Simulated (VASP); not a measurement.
# TlCuCl3 (Pm-3m) in VASP: further runs

The runs below take TlCuCl3 through single point, with BLYP, LDA, PBEsol.

Program: VASP 6.6.1. These are calculated values, not measurements. Logs are shortened: lines on timing, memory, paths and dates and some standing lists are left out, and cuts for length are marked.

## (1) The cell of the first run

Symmetry: Pm-3m, No. 221, cubic system. Conventional cell: a = 4.820 Å, b = 4.820 Å, c = 4.820 Å, α = 90.00°, β = 90.00°, γ = 90.00°. Within 4.5 Å of Tl (site symmetry m-3m) lie 12 Cl at 3.41 Å and 8 Cu at 4.17 Å. Cu (site symmetry m-3m) has 6 Cl at 2.41 Å within 3.2 Å. Within 3.2 Å of Cl (site symmetry 4/mmm) lie 2 Cu at 2.41 Å.

## (2) Single point, BLYP

File INCAR:

```
PREC = Accurate ; ENCUT = 520
EDIFF = 1E-6 ; ISMEAR = 1
SIGMA = 0.15 ; LREAL = False
LASPH = True ; NELM = 100
ALGO = Normal ; ISIF = 2
LWAVE = False ; LCHARG = False
GGA = B5 ; ALDAX = 1.0
AGGAX = 1.0 ; AGGAC = 1.0
ALDAC = 0.0 ; NBANDS = 30
```

File KPOINTS:

```
Automatic mesh
0
Gamma
  5 5 5
```

File POSCAR:

```
TlCuCl3
1.0
    4.8201365700      0.0000000000      0.0000000000
    0.0000000000      4.8201365700      0.0000000000
    0.0000000000      0.0000000000      4.8201365700
Tl Cu Cl
1 1 3
Direct
    0.0000000000      0.0000000000      0.0000000000
    0.5000000000      0.5000000000      0.5000000000
    0.0000000000      0.5000000000      0.5000000000
    0.5000000000      0.0000000000      0.5000000000
    0.5000000000      0.5000000000      0.0000000000
```

Potentials or basis: VASP PAW PBE potentials, release 64 (Tl_d, Cu, Cl).

Started as:

```
cat potpaw_PBE.64/Tl_d/POTCAR potpaw_PBE.64/Cu/POTCAR potpaw_PBE.64/Cl/POTCAR > POTCAR
mpirun -np 1 vasp_std > vasp.out
```

OUTCAR:

```text
PREC = Accurate
   ENCUT = 520
   EDIFF = 1E-6
   ISMEAR = 1
   LREAL = False
   LASPH = True
   NELM = 100
   ISIF = 2
   GGA = B5

 ion  position               nearest neighbor table
   1  0.000  0.000  0.000-
   2  0.500  0.500  0.500-   3 2.41   4 2.41   5 2.41   5 2.41   4 2.41   3 2.41
   3  0.000  0.500  0.500-   2 2.41   2 2.41
   4  0.500  0.000  0.500-   2 2.41   2 2.41
   5  0.500  0.500  0.000-   2 2.41   2 2.41

  LATTYP: Found a simple cubic cell.
 ALAT       =     4.8201365700

  Lattice vectors:

 A1 = (   4.8201365700,   0.0000000000,   0.0000000000)
 A2 = (   0.0000000000,   4.8201365700,   0.0000000000)
 A3 = (   0.0000000000,   0.0000000000,   4.8201365700)

Analysis of symmetry for initial positions (statically):
=====================================================================
 Subroutine PRICEL returns:
 Original cell was already a primitive cell.

 Routine SETGRP: Setting up the symmetry group for a
 simple cubic supercell.

 Subroutine GETGRP returns: Found 48 space group operations
 (whereof 48 operations were pure point group operations)
 out of a pool of 48 trial point group operations.

The static configuration has the point symmetry O_h .

Analysis of symmetry for dynamics (positions and initial velocities):
=====================================================================
 Subroutine PRICEL returns:
 Original cell was already a primitive cell.

 Routine SETGRP: Setting up the symmetry group for a
 simple cubic supercell.

 Subroutine GETGRP returns: Found 48 space group operations
 (whereof 48 operations were pure point group operations)
 out of a pool of 48 trial point group operations.

The dynamic configuration has the point symmetry O_h .

 Subroutine INISYM returns: Found 48 space group operations
 (whereof 48 operations are pure point group operations),
 and found     1 'primitive' translations

----------------------------------------------------------------------------------------

                                     Primitive cell

  volume of cell :     111.9897

  direct lattice vectors                    reciprocal lattice vectors
     4.820136570  0.000000000  0.000000000     0.207463001  0.000000000  0.000000000
     0.000000000  4.820136570  0.000000000     0.000000000  0.207463001  0.000000000
     0.000000000  0.000000000  4.820136570     0.000000000  0.000000000  0.207463001

  length of vectors
     4.820136570  4.820136570  4.820136570     0.207463001  0.207463001  0.207463001

  position of ions in fractional coordinates (direct lattice)
     0.000000000  0.000000000  0.000000000
     0.500000000  0.500000000  0.500000000
     0.000000000  0.500000000  0.500000000
     0.500000000  0.000000000  0.500000000
     0.500000000  0.500000000  0.000000000

  ion indices of the primitive-cell ions
   primitive index   ion index
                 1           1
                 2           2
                 3           3
                 4           4
                 5           5

----------------------------------------------------------------------------------------

 KPOINTS: Automatic mesh

Automatic generation of k-mesh.
 Grid dimensions read from file:
 generate k-points for:    5    5    5

 Generating k-lattice:

  Cartesian coordinates                     Fractional coordinates (reciprocal lattice)
     0.041492600  0.000000000  0.000000000     0.200000000  0.000000000  0.000000000
     0.000000000  0.041492600  0.000000000     0.000000000  0.200000000  0.000000000
     0.000000000  0.000000000  0.041492600     0.000000000  0.000000000  0.200000000

  Length of vectors
     0.041492600  0.041492600  0.041492600

  Shift w.r.t. Gamma in fractional coordinates (k-lattice)
     0.000000000  0.000000000  0.000000000

 Subroutine IBZKPT returns following result:
 ===========================================

 Found     10 irreducible k-points:

 Following reciprocal coordinates:
            Coordinates               Weight
  0.000000  0.000000  0.000000      1.000000
  0.200000  0.000000  0.000000      6.000000
  0.400000  0.000000  0.000000      6.000000
  0.200000  0.200000  0.000000     12.000000
  0.400000  0.200000  0.000000     24.000000
  0.400000  0.400000  0.000000     12.000000
  0.200000  0.200000  0.200000      8.000000
  0.400000  0.200000  0.200000     24.000000
  0.400000  0.400000  0.200000     24.000000
  0.400000  0.400000  0.400000      8.000000
   k-points           NKPTS =     10   k-points in BZ     NKDIM =     10   number of bands    NBANDS=     30
   number of dos      NEDOS =    301   number of ions     NIONS =      5
   total plane-waves  NPLWV =  46656
   dimension x,y,z NGX =    36 NGY =   36 NGZ =   36
   dimension x,y,z NGXF=    72 NGYF=   72 NGZF=   72
   ions per type =               1   1   3
   NGX,Y,Z   is equivalent  to a cutoff of  12.42, 12.42, 12.42 a.u.
   NGXF,Y,Z  is equivalent  to a cutoff of  24.83, 24.83, 24.83 a.u.
 SYSTEM =  unknown system
   PREC   = accura    normal or accurate (medium, high low for compatibility)
   ISTART =      0    job   : 0-new  1-cont  2-samecut
   ICHARG =      2    charge: 1-file 2-atom 10-const
   ISPIN  =      1    spin polarized calculation?
   LNONCOLLINEAR =      F non collinear calculations
   LSORBIT =      F    spin-orbit coupling
   LASPH  =      T    aspherical Exc in radial PAW
   ENCUT  =  520.0 eV  38.22 Ry    6.18 a.u.   8.96  8.96  8.96*2*pi/ulx,y,z
   NELM   =    100;   NELMIN=  2; NELMDL= -5     # of ELM steps
   EDIFF  = 0.1E-05   stopping-criterion for ELM
   LREAL  =      F    real-space projection
   EDIFFG = 0.1E-04   stopping-criterion for IOM
   NSW    =      0    number of steps for IOM
   IBRION =     -1    ionic relax: 0-MD 1-quasi-New 2-CG
   NFREE  =      0    steps in history (QN), initial steepest desc. (CG)
   ISIF   =      2    stress and relaxation
   ISYM   =      2    0-nonsym 1-usesym 2-fastsym
   POTIM  = 0.5000    time-step for ionic-motion
   TEBEG  =    0.0;   TEEND  =   0.0 temperature during run
   PSTRESS=    0.0 pullay stress
   NELECT =      45.0000    total number of electrons
   NUPDOWN=      -1.0000    fix difference up-down
   EMIN   =  10.00;   EMAX   =-10.00  energy-range for DOS
   EFERMI =   0.00;   METHOD = LEGACY
   ISMEAR =     1;   SIGMA  =   0.15  broadening in eV -4-tet -1-fermi 0-gaus
   EFERMI_NEDOS =   21; number of points for ismear=-14 and -15
   IALGO  =     38    algorithm
   IMIX   =      4    mixing-type and parameters
     AMIX     =   0.40;   BMIX     =  1.00
     AMIX_MAG =   1.60;   BMIX_MAG =  1.00
  volume/ion in A,a.u.               =      22.40       151.15
  Fermi-wavevector in a.u.,A,eV,Ry     =   1.208054  2.282891 19.856265  1.459394
  Thomas-Fermi vector in A             =   2.343673
   LORBIT       =      0    0 simple, 1 ext, 2 COOP (PROOUT), +10 PAW based schemes
   GGA     = B5    functional components
   LHFCALC =     F    Hartree Fock is set to
   AEXX    =    0.0000 exact exchange contribution
   IVDW    =     0    specifies the selected vdW correction
   LEPSILON=     F    determine dielectric tensor
   LRPA    =     F    only Hartree local field effects (RPA)
 non-spin polarized calculation
 Methfessel and Paxton  Order N= 1 SIGMA  =   0.15
  energy-cutoff  :      520.00
  volume of cell :      111.99
 maximum number of plane-waves:      3037
 NGX is ok and might be reduce to    36
   NGX = 17   NGY = 17   NGZ = 17

 number of electron      45.0000018 magnetization

 Free energy of the ion-electron system (eV)
  ---------------------------------------------------
  ext. energy  EPLUGINS =         0.00000000
  ---------------------------------------------------
  free energy    TOTEN  =       -13.13487516 eV

  energy without entropy =      -13.12909807  energy(sigma->0) =      -13.13294946

 E-fermi :   2.9880     XC(G=0):  -9.0543

 val. band max:        2.9788930036   @ k =   0.4000   0.2000   0.2000
 cond. band min:       3.6167062956   @ k =   0.4000   0.4000   0.4000
 fundamental gap:      0.6378132920
 Fermi energy:         2.9879776117

 k-point     1 :       0.0000    0.0000    0.0000
  band No.  band energies     occupation
      1     -11.7093      2.00000
      2     -10.6052      2.00000
      3     -10.6052      2.00000
      4      -6.2106      2.00000
      5      -6.2106      2.00000
      6      -6.2106      2.00000
[... 22 lines left out ...]
     29      11.0346      0.00000
     30      12.0951      0.00000

 k-point     2 :       0.2000    0.0000    0.0000
  band No.  band energies     occupation
      1     -11.6176      2.00000
      2     -10.6867      2.00000
      3     -10.5985      2.00000
      4      -6.2219      2.00000
      5      -6.2191      2.00000
      6      -6.2191      2.00000
[... 22 lines left out ...]
     29      11.9832      0.00000
     30      12.2455      0.00000

 k-point     3 :       0.4000    0.0000    0.0000
  band No.  band energies     occupation
      1     -11.4091      2.00000
      2     -10.8795      2.00000
      3     -10.5875      2.00000
      4      -6.2405      2.00000
      5      -6.2328      2.00000
      6      -6.2328      2.00000
[... 22 lines left out ...]
     29      12.7241      0.00000
     30      12.9639      0.00000

 k-point     4 :       0.2000    0.2000    0.0000
  band No.  band energies     occupation
      1     -11.5299      2.00000
      2     -10.7098      2.00000
      3     -10.6419      2.00000
      4      -6.2302      2.00000
      5      -6.2191      2.00000
      6      -6.2179      2.00000
[... 154 lines left out ...]
     29      12.6236      0.00000
     30      12.9029      0.00000

 k-point     9 :       0.4000    0.4000    0.2000
  band No.  band energies     occupation
      1     -11.0872      2.00000
      2     -10.8660      2.00000
      3     -10.8094      2.00000
      4      -6.2210      2.00000
      5      -6.2178      2.00000
      6      -6.2133      2.00000
[... 22 lines left out ...]
     29      11.6653      0.00000
     30      12.8155      0.00000

 k-point    10 :       0.4000    0.4000    0.4000
  band No.  band energies     occupation
      1     -10.9749      2.00000
      2     -10.8607      2.00000
      3     -10.8607      2.00000
      4      -6.1998      2.00000
      5      -6.1998      2.00000
      6      -6.1940      2.00000
[... 22 lines left out ...]
     29      10.6442      0.00000
     30      12.8437      0.00000

------------------------ aborting loop because EDIFF is reached ----------------------------------------

  FORCE on cell =-STRESS in cart. coord.  units (eV):
  Direction    XX          YY          ZZ          XY          YZ          ZX
  --------------------------------------------------------------------------------------
  -------------------------------------------------------------------------------------
  Total        3.2461317      3.2461317      3.2461317      0.0000000     -0.0000000      0.0000000
  in kB       46.4406922     46.4406922     46.4406922      0.0000000     -0.0000000      0.0000000
  external PRESSURE =      46.4406922 kB  Pullay stress =       0.0000000 kB

 VOLUME and BASIS-vectors are now :
 -----------------------------------------------------------------------------
  energy-cutoff  :      520.00
  volume of cell :      111.99
      direct lattice vectors                 reciprocal lattice vectors
     4.820136570  0.000000000  0.000000000     0.207463001  0.000000000  0.000000000
     0.000000000  4.820136570  0.000000000     0.000000000  0.207463001  0.000000000
     0.000000000  0.000000000  4.820136570     0.000000000  0.000000000  0.207463001

 POSITION                                       TOTAL-FORCE (eV/Angst)
 -----------------------------------------------------------------------------------
      0.00000      0.00000      0.00000         0.000000      0.000000      0.000000
      2.41007      2.41007      2.41007         0.000000      0.000000      0.000000
      0.00000      2.41007      2.41007         0.000000      0.000000      0.000000
      2.41007      0.00000      2.41007         0.000000      0.000000      0.000000
      2.41007      2.41007      0.00000         0.000000      0.000000      0.000000
 -----------------------------------------------------------------------------------
    total drift:                                0.000000      0.000000      0.000000

  FREE ENERGIE OF THE ION-ELECTRON SYSTEM (eV)
  ---------------------------------------------------
  free  energy   TOTEN  =       -13.1348751550 eV

  energy  without entropy=      -13.1290980736  energy(sigma->0) =      -13.13294946
```

It took 31 s on 1 thread of Intel Xeon Platinum 8559C (Emerald Rapids), shared host; peak memory 0.22 GiB.

What came out:

* Free energy: -13.1349 eV
* Pressure: 4.6 GPa
* Band gap on the k mesh: zero (an odd number of electrons rules out a gap without spin polarisation)

Caveat: the pressure is far from zero, so the cell isn’t at rest at this level; the potentials were made for another functional, which shifts forces and pressure; spin-orbit coupling is left out, which moves the levels of the heavy elements; an odd number of electrons without spin polarisation forces a metal; a magnetic or distorted state may lie lower.

## (3) Single point, LDA

File INCAR:

```
SYSTEM = TlCuCl3
PREC     = Accurate       ! precision mode
ENCUT    = 520            ! plane-wave cutoff, eV
EDIFF    = 1E-6           ! SCF threshold, eV
ISMEAR   = 1              ! smearing method
SIGMA    = 0.15           ! smearing width, eV
LREAL    = .FALSE.        ! projectors in reciprocal space
LASPH    = .TRUE.         ! aspherical terms in the spheres
NELM     = 100            ! most SCF steps
ALGO     = Normal         ! electronic algorithm
ISIF     = 2              ! what is computed and relaxed
LWAVE    = .FALSE.        ! write WAVECAR
LCHARG   = .TRUE.         ! write CHGCAR
GGA      = CA             ! functional
LELF     = .TRUE.         ! ELF
LVHAR    = .TRUE.       
NBANDS   = 30             ! bands
```

File KPOINTS:

```
regular mesh
0
G
  5 5 5
  0 0 0
```

POSCAR is that of step 2.

Potentials or basis: VASP PAW LDA potentials, release 64 (Tl_d, Cu, Cl).

Started as:

```
cat potpaw_LDA.64/Tl_d/POTCAR potpaw_LDA.64/Cu/POTCAR potpaw_LDA.64/Cl/POTCAR > POTCAR
mpirun -np 1 vasp_std > vasp.out
```

OUTCAR:

```text
SYSTEM = TlCuCl3
   PREC = Accurate
   ENCUT = 520
   EDIFF = 1E-6
   ISMEAR = 1
   LREAL = .FALSE.
   LASPH = .TRUE.
   NELM = 100
   ISIF = 2
   GGA = CA

 ion  position               nearest neighbor table
   1  0.000  0.000  0.000-
   2  0.500  0.500  0.500-   3 2.41   4 2.41   5 2.41   5 2.41   4 2.41   3 2.41
   3  0.000  0.500  0.500-   2 2.41   2 2.41
   4  0.500  0.000  0.500-   2 2.41   2 2.41
   5  0.500  0.500  0.000-   2 2.41   2 2.41

  LATTYP: Found a simple cubic cell.
 ALAT       =     4.8201365700

  Lattice vectors:

 A1 = (   4.8201365700,   0.0000000000,   0.0000000000)
 A2 = (   0.0000000000,   4.8201365700,   0.0000000000)
 A3 = (   0.0000000000,   0.0000000000,   4.8201365700)

Analysis of symmetry for initial positions (statically):
=====================================================================
 Subroutine PRICEL returns:
 Original cell was already a primitive cell.

 Routine SETGRP: Setting up the symmetry group for a
 simple cubic supercell.

 Subroutine GETGRP returns: Found 48 space group operations
[... 156 lines left out ...]

 E-fermi :   2.3593     XC(G=0):  -9.9818

 val. band max:        2.3498413861   @ k =   0.4000   0.2000   0.2000
 cond. band min:       3.0062069331   @ k =   0.4000   0.4000   0.4000
 fundamental gap:      0.6563655470
 Fermi energy:         2.3592542105

 k-point     1 :       0.0000    0.0000    0.0000
  band No.  band energies     occupation
      1     -12.2390      2.00000
      2     -11.0756      2.00000
      3     -11.0756      2.00000
      4      -6.7809      2.00000
      5      -6.7809      2.00000
      6      -6.7809      2.00000
[... 319 lines left out ...]
     29       9.7090      0.00000
     30      12.0783      0.00000

------------------------ aborting loop because EDIFF is reached ----------------------------------------

  FORCE on cell =-STRESS in cart. coord.  units (eV):
  Direction    XX          YY          ZZ          XY          YZ          ZX
  --------------------------------------------------------------------------------------
  -------------------------------------------------------------------------------------
  Total       -3.0960255     -3.0960255     -3.0960255     -0.0000000     -0.0000000      0.0000000
  in kB      -44.2932022    -44.2932022    -44.2932022     -0.0000000     -0.0000000      0.0000000
  external PRESSURE =     -44.2932022 kB  Pullay stress =       0.0000000 kB

 VOLUME and BASIS-vectors are now :
 -----------------------------------------------------------------------------
  energy-cutoff  :      520.00
  volume of cell :      111.99
      direct lattice vectors                 reciprocal lattice vectors
     4.820136570  0.000000000  0.000000000     0.207463001  0.000000000  0.000000000
     0.000000000  4.820136570  0.000000000     0.000000000  0.207463001  0.000000000
     0.000000000  0.000000000  4.820136570     0.000000000  0.000000000  0.207463001

 POSITION                                       TOTAL-FORCE (eV/Angst)
 -----------------------------------------------------------------------------------
      0.00000      0.00000      0.00000         0.000000      0.000000      0.000000
      2.41007      2.41007      2.41007         0.000000      0.000000      0.000000
      0.00000      2.41007      2.41007         0.000000      0.000000      0.000000
      2.41007      0.00000      2.41007         0.000000      0.000000      0.000000
      2.41007      2.41007      0.00000         0.000000      0.000000      0.000000
 -----------------------------------------------------------------------------------
    total drift:                                0.000000      0.000000      0.000000

  FREE ENERGIE OF THE ION-ELECTRON SYSTEM (eV)
  ---------------------------------------------------
  free  energy   TOTEN  =       -17.8557420976 eV

  energy  without entropy=      -17.8499049748  energy(sigma->0) =      -17.85379639
```

Run time: 14 s. Hardware: 1 thread of Intel Xeon Platinum 8559C (Emerald Rapids), shared host; peak memory 0.19 GiB.

Results:

```
Free energy            : -17.8557 eV
Pressure               : -4.4 GPa
Band gap on the k mesh : zero (an odd number of electrons rules out a gap without spin polarisation)
```

Caveat: the pressure is far from zero, so the cell isn’t at rest at this level; spin-orbit coupling is left out, which moves the levels of the heavy elements; an odd number of electrons without spin polarisation forces a metal; a magnetic or distorted state may lie lower.

[end of part 1 of 2]
